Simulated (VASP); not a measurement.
# Bi2TeSeS in VASP: single point with PBEsol

Aim: the single point of Bi2TeSeS with PBEsol.

All numbers are computed with VASP 6.6.1; they aren't measurements. Logs are shortened: lines on timing, memory, paths and dates and some standing lists are left out, and cuts for length are marked.

## Step 1: The slab as given

The cell holds a slab with vacuum, 5 atoms: a = 4.233 Å, b = 4.233 Å, c = 37.704 Å, α = 90.00°, β = 90.00°, γ = 60.00°.

## Step 2: Single point, PBEsol

The input, INCAR:

```
SYSTEM = Bi2TeSeS
ALGO     = Normal         ! electronic algorithm
DIPOL    = 0.5 0.5 0.306
EDIFF    = 1E-6           ! SCF threshold, eV
ENCUT    = 520            ! plane-wave cutoff, eV
GGA      = PS             ! functional
IDIPOL   = 3            
ISIF     = 2              ! what is computed and relaxed
ISMEAR   = 0              ! smearing method
LASPH    = .True.         ! aspherical terms in the spheres
LCHARG   = .False.        ! write CHGCAR
LDIPOL   = .True.       
LREAL    = .False.        ! projectors in reciprocal space
LWAVE    = .False.        ! write WAVECAR
NBANDS   = 32             ! bands
NELM     = 80             ! most SCF steps
PREC     = Accurate       ! precision mode
SIGMA    = 0.01           ! smearing width, eV
```

The input, KPOINTS:

```
k-points
0
Gamma
  7 7 1
  0 0 0
```

The input, POSCAR:

```
Bi2TeSeS
1.0
    4.2325208174      0.0000000000      0.0000000000
    2.1162604087      3.6654705499      0.0000000000
    0.0000000000      0.0000000000     37.7035996850
Bi Te Se S
2 1 1 1
Direct
    0.3333333333      0.3333333333      0.2500060641
    0.6666666667      0.6666666667      0.3648106733
    0.0000000000      0.0000000000      0.3074068198
    0.6666666667      0.6666666667      0.2093018027
    0.3333333333      0.3333333333      0.3997533816
```

Potentials or basis: VASP PAW PBE potentials, release 64 (Bi_d, Te, Se, S).

On the command line:

```sh
> cat potpaw_PBE.64/Bi_d/POTCAR potpaw_PBE.64/Te/POTCAR potpaw_PBE.64/Se/POTCAR potpaw_PBE.64/S/POTCAR > POTCAR
> mpirun -np 1 vasp_std > vasp.out
```

OUTCAR:

```text
SYSTEM = Bi2TeSeS
   EDIFF = 1E-6
   ENCUT = 520
   GGA = PS
   ISIF = 2
   ISMEAR = 0
   LASPH = .True.
   LREAL = .False.
   NELM = 80
   PREC = Accurate

 ion  position               nearest neighbor table
   1  0.333  0.333  0.250-   4 2.89   4 2.89   4 2.89   3 3.26   3 3.26   3 3.26
   2  0.667  0.667  0.365-   5 2.78   5 2.78   5 2.78   3 3.26   3 3.26   3 3.26
   3  0.000  0.000  0.307-   1 3.26   1 3.26   1 3.26   2 3.26   2 3.26   2 3.26
   4  0.667  0.667  0.209-   1 2.89   1 2.89   1 2.89
   5  0.333  0.333  0.400-   2 2.78   2 2.78   2 2.78

  LATTYP: Found a hexagonal cell.
 ALAT       =     4.2325208174
 C/A-ratio  =     8.9080718824

  Lattice vectors:

 A1 = (  -2.1162604087,  -3.6654705499,   0.0000000000)
 A2 = (   4.2325208174,   0.0000000000,   0.0000000000)
 A3 = (   0.0000000000,   0.0000000000,  37.7035996850)

Analysis of symmetry for initial positions (statically):
=====================================================================
 Subroutine PRICEL returns:
 Original cell was already a primitive cell.

 Routine SETGRP: Setting up the symmetry group for a
 hexagonal supercell.

 Subroutine GETGRP returns: Found  6 space group operations
 (whereof  6 operations were pure point group operations)
 out of a pool of 24 trial point group operations.

The static configuration has the point symmetry C_3v.

Analysis of symmetry for dynamics (positions and initial velocities):
=====================================================================
 Subroutine PRICEL returns:
 Original cell was already a primitive cell.

 Routine SETGRP: Setting up the symmetry group for a
 hexagonal supercell.

 Subroutine GETGRP returns: Found  6 space group operations
 (whereof  6 operations were pure point group operations)
 out of a pool of 24 trial point group operations.

The dynamic configuration has the point symmetry C_3v.

 Subroutine INISYM returns: Found  6 space group operations
 (whereof  6 operations are pure point group operations),
 and found     1 'primitive' translations

----------------------------------------------------------------------------------------

                                     Primitive cell

  volume of cell :     584.9404

  direct lattice vectors                    reciprocal lattice vectors
     4.232520817  0.000000000  0.000000000     0.236265820 -0.136408135  0.000000000
     2.116260409  3.665470550  0.000000000     0.000000000  0.272816269  0.000000000
     0.000000000  0.000000000 37.703599685     0.000000000  0.000000000  0.026522666

  length of vectors
     4.232520817  4.232520817 37.703599685     0.272816269  0.272816269  0.026522666

  position of ions in fractional coordinates (direct lattice)
     0.333333333  0.333333333  0.250006064
     0.666666667  0.666666667  0.364810673
     0.000000000  0.000000000  0.307406820
     0.666666667  0.666666667  0.209301803
     0.333333333  0.333333333  0.399753382

  ion indices of the primitive-cell ions
   primitive index   ion index
                 1           1
                 2           2
                 3           3
                 4           4
                 5           5

----------------------------------------------------------------------------------------

 KPOINTS: k-points

Automatic generation of k-mesh.
 Grid dimensions read from file:
 generate k-points for:    7    7    1

 Generating k-lattice:

  Cartesian coordinates                     Fractional coordinates (reciprocal lattice)
     0.033752260 -0.019486876  0.000000000     0.142857143  0.000000000  0.000000000
     0.000000000  0.038973753  0.000000000     0.000000000  0.142857143  0.000000000
     0.000000000  0.000000000  0.026522666     0.000000000  0.000000000  1.000000000

  Length of vectors
     0.038973753  0.038973753  0.026522666

  Shift w.r.t. Gamma in fractional coordinates (k-lattice)
     0.000000000  0.000000000  0.000000000

 Subroutine IBZKPT returns following result:
 ===========================================

 Found      8 irreducible k-points:

 Following reciprocal coordinates:
            Coordinates               Weight
  0.000000  0.000000  0.000000      1.000000
  0.142857  0.000000  0.000000      6.000000
  0.285714  0.000000  0.000000      6.000000
  0.428571  0.000000  0.000000      6.000000
  0.285714  0.142857  0.000000      6.000000
  0.428571  0.142857  0.000000     12.000000
 -0.428571  0.142857  0.000000      6.000000
 -0.428571  0.285714  0.000000      6.000000
   k-points           NKPTS =      8   k-points in BZ     NKDIM =      8   number of bands    NBANDS=     32
   number of dos      NEDOS =    301   number of ions     NIONS =      5
   total plane-waves  NPLWV = 286720
   dimension x,y,z NGX =    32 NGY =   32 NGZ =  280
   dimension x,y,z NGXF=    64 NGYF=   64 NGZF=  560
   ions per type =               2   1   1   1
   NGX,Y,Z   is equivalent  to a cutoff of  12.57, 12.57, 12.35 a.u.
   NGXF,Y,Z  is equivalent  to a cutoff of  25.14, 25.14, 24.69 a.u.
 SYSTEM =  Bi2TeSeS
   PREC   = accura    normal or accurate (medium, high low for compatibility)
   ISTART =      0    job   : 0-new  1-cont  2-samecut
   ICHARG =      2    charge: 1-file 2-atom 10-const
   ISPIN  =      1    spin polarized calculation?
   LNONCOLLINEAR =      F non collinear calculations
   LSORBIT =      F    spin-orbit coupling
   LASPH  =      T    aspherical Exc in radial PAW
   ENCUT  =  520.0 eV  38.22 Ry    6.18 a.u.   7.87  7.87 70.10*2*pi/ulx,y,z
   NELM   =     80;   NELMIN=  2; NELMDL= -5     # of ELM steps
   EDIFF  = 0.1E-05   stopping-criterion for ELM
   LREAL  =      F    real-space projection
   EDIFFG = 0.1E-04   stopping-criterion for IOM
   NSW    =      0    number of steps for IOM
   IBRION =     -1    ionic relax: 0-MD 1-quasi-New 2-CG
   NFREE  =      0    steps in history (QN), initial steepest desc. (CG)
   ISIF   =      2    stress and relaxation
   ISYM   =      2    0-nonsym 1-usesym 2-fastsym
   POTIM  = 0.5000    time-step for ionic-motion
   TEBEG  =    0.0;   TEEND  =   0.0 temperature during run
   PSTRESS=    0.0 pullay stress
   NELECT =      48.0000    total number of electrons
   NUPDOWN=      -1.0000    fix difference up-down
   EMIN   =  10.00;   EMAX   =-10.00  energy-range for DOS
   EFERMI =   0.00;   METHOD = LEGACY
   ISMEAR =     0;   SIGMA  =   0.01  broadening in eV -4-tet -1-fermi 0-gaus
   EFERMI_NEDOS =   21; number of points for ismear=-14 and -15
   IALGO  =     38    algorithm
   IMIX   =      4    mixing-type and parameters
     AMIX     =   0.40;   BMIX     =  1.00
     AMIX_MAG =   1.60;   BMIX_MAG =  1.00
  volume/ion in A,a.u.               =     116.99       789.47
  Fermi-wavevector in a.u.,A,eV,Ry     =   0.711407  1.344364  6.885904  0.506100
  Thomas-Fermi vector in A             =   1.798510
   LORBIT       =      0    0 simple, 1 ext, 2 COOP (PROOUT), +10 PAW based schemes
   GGA     = PS    functional components
   LHFCALC =     F    Hartree Fock is set to
   AEXX    =    0.0000 exact exchange contribution
   IVDW    =     0    specifies the selected vdW correction
   LEPSILON=     F    determine dielectric tensor
   LRPA    =     F    only Hartree local field effects (RPA)
 non-spin polarized calculation
 Gauss-broadening in eV      SIGMA  =   0.01
  energy-cutoff  :      520.00
  volume of cell :      584.94
 maximum number of plane-waves:     15794
   NGX = 15   NGY = 15   NGZ =141

 dipolmoment           0.000000      0.000000     -0.008316 electrons x Angstroem

 number of electron      48.0000004 magnetization

 dipolmoment           0.000000      0.000000      0.027930 electrons x Angstroem

 Free energy of the ion-electron system (eV)
  ---------------------------------------------------
  ext. energy  EPLUGINS =         0.00000000
  ---------------------------------------------------
  free energy    TOTEN  =       -21.60857125 eV

  energy without entropy =      -21.60857125  energy(sigma->0) =      -21.60857125

 E-fermi :  -3.2761     XC(G=0):  -2.7385

 val. band max:       -3.3940663527   @ k =   0.0000   0.0000   0.0000
 cond. band min:      -2.2592622987   @ k =   0.0000   0.0000   0.0000
 fundamental gap:      1.1348040541
 Fermi energy:        -3.2760915928

 k-point     1 :       0.0000    0.0000    0.0000
  band No.  band energies     occupation
      1     -25.9062      2.00000
      2     -25.8983      2.00000
      3     -25.8983      2.00000
      4     -25.8876      2.00000
      5     -25.8876      2.00000
      6     -25.8834      2.00000
[... 24 lines left out ...]
     31       2.1282      0.00000
     32       2.3642      0.00000

 k-point     2 :       0.1429    0.0000    0.0000
  band No.  band energies     occupation
      1     -25.9053      2.00000
      2     -25.9002      2.00000
      3     -25.8970      2.00000
      4     -25.8882      2.00000
      5     -25.8855      2.00000
      6     -25.8853      2.00000
[... 24 lines left out ...]
     31       2.2231      0.00000
     32       2.4554      0.00000

 k-point     3 :       0.2857    0.0000    0.0000
  band No.  band energies     occupation
      1     -25.9104      2.00000
      2     -25.8990      2.00000
      3     -25.8964      2.00000
      4     -25.8913      2.00000
      5     -25.8875      2.00000
      6     -25.8778      2.00000
[... 24 lines left out ...]
     31       1.4462      0.00000
     32       2.9495      0.00000

 k-point     4 :       0.4286    0.0000    0.0000
  band No.  band energies     occupation
      1     -25.9162      2.00000
      2     -25.8990      2.00000
      3     -25.8968      2.00000
      4     -25.8963      2.00000
      5     -25.8846      2.00000
      6     -25.8766      2.00000
[... 24 lines left out ...]
     31       1.7026      0.00000
     32       3.3330      0.00000

 k-point     5 :       0.2857    0.1429    0.0000
  band No.  band energies     occupation
      1     -25.9070      2.00000
      2     -25.9003      2.00000
      3     -25.8964      2.00000
      4     -25.8886      2.00000
      5     -25.8879      2.00000
      6     -25.8802      2.00000
[... 24 lines left out ...]
     31       2.2946      0.00000
     32       2.4362      0.00000

 k-point     6 :       0.4286    0.1429    0.0000
  band No.  band energies     occupation
      1     -25.9120      2.00000
      2     -25.8989      2.00000
      3     -25.8965      2.00000
      4     -25.8919      2.00000
      5     -25.8866      2.00000
      6     -25.8757      2.00000
[... 24 lines left out ...]
     31       1.7834      0.00000
     32       3.2505      0.00000

 k-point     7 :      -0.4286    0.1429    0.0000
  band No.  band energies     occupation
      1     -25.9145      2.00000
      2     -25.8991      2.00000
      3     -25.8966      2.00000
      4     -25.8940      2.00000
      5     -25.8840      2.00000
      6     -25.8755      2.00000
[... 24 lines left out ...]
     31       1.6963      0.00000
     32       3.5407      0.00000

 k-point     8 :      -0.4286    0.2857    0.0000
  band No.  band energies     occupation
      1     -25.9109      2.00000
      2     -25.9020      2.00000
      3     -25.8932      2.00000
      4     -25.8896      2.00000
      5     -25.8840      2.00000
      6     -25.8788      2.00000
[... 24 lines left out ...]
     31       3.1522      0.00000
     32       3.2571      0.00000

------------------------ aborting loop because EDIFF is reached ----------------------------------------

 vacuum level on the upper side and lower side of the slab       (xc-potential included)         0.155        -0.166

  FORCE on cell =-STRESS in cart. coord.  units (eV):
  Direction    XX          YY          ZZ          XY          YZ          ZX
  --------------------------------------------------------------------------------------
  -------------------------------------------------------------------------------------
  Total       -2.3337461     -2.3337461     -1.8853435     -0.0000000     -0.0000000      0.0000000
  in kB       -6.3922319     -6.3922319     -5.1640379     -0.0000000     -0.0000000      0.0000000
  external PRESSURE =      -5.9828339 kB  Pullay stress =       0.0000000 kB

 VOLUME and BASIS-vectors are now :
 -----------------------------------------------------------------------------
  energy-cutoff  :      520.00
  volume of cell :      584.94
      direct lattice vectors                 reciprocal lattice vectors
     4.232520817  0.000000000  0.000000000     0.236265820 -0.136408135  0.000000000
     2.116260409  3.665470550  0.000000000     0.000000000  0.272816269  0.000000000
     0.000000000  0.000000000 37.703599685     0.000000000  0.000000000  0.026522666

 POSITION                                       TOTAL-FORCE (eV/Angst)
 -----------------------------------------------------------------------------------
      2.11626      1.22182      9.42613        -0.000000     -0.000000      0.040737
      4.23252      2.44365     13.75468        -0.000000     -0.000000     -0.071309
      0.00000      0.00000     11.59034        -0.000000     -0.000000     -0.002639
      4.23252      2.44365      7.89143         0.000000     -0.000000      0.238788
      2.11626      1.22182     15.07214         0.000000      0.000000     -0.205578
 -----------------------------------------------------------------------------------
    total drift:                                0.000000      0.000000     -0.000613

  FREE ENERGIE OF THE ION-ELECTRON SYSTEM (eV)
  ---------------------------------------------------
  free  energy   TOTEN  =       -21.6085712494 eV

  energy  without entropy=      -21.6085712494  energy(sigma->0) =      -21.60857125

 vacuum level on the upper side and lower side of the slab         2.907         2.582
```

Run time: 3.2 min. Hardware: 1 thread of Intel Xeon 6975P-C (Granite Rapids), shared host; peak memory 0.7 GiB.

What came out:

| Item | Value |
| --- | --- |
| Free energy | -21.6086 eV |
| Largest force | 0.239 eV/Å |
| Band gap on the k mesh | 1.13 eV, direct |

Forces on the atoms (eV/Å):
```
Bi   0.000  0.000  0.041
Bi   0.000  0.000 -0.071
Te   0.000  0.000 -0.003
Se   0.000  0.000  0.239
S    0.000  0.000 -0.206
```

Caveat: the PAW data sets were made with another functional, which shifts forces and pressure a little; spin-orbit coupling is left out, which as a rule narrows the gap of such compounds by several tenths of an eV. PBEsol gaps usually lie below the measured ones, often by a third to a half.
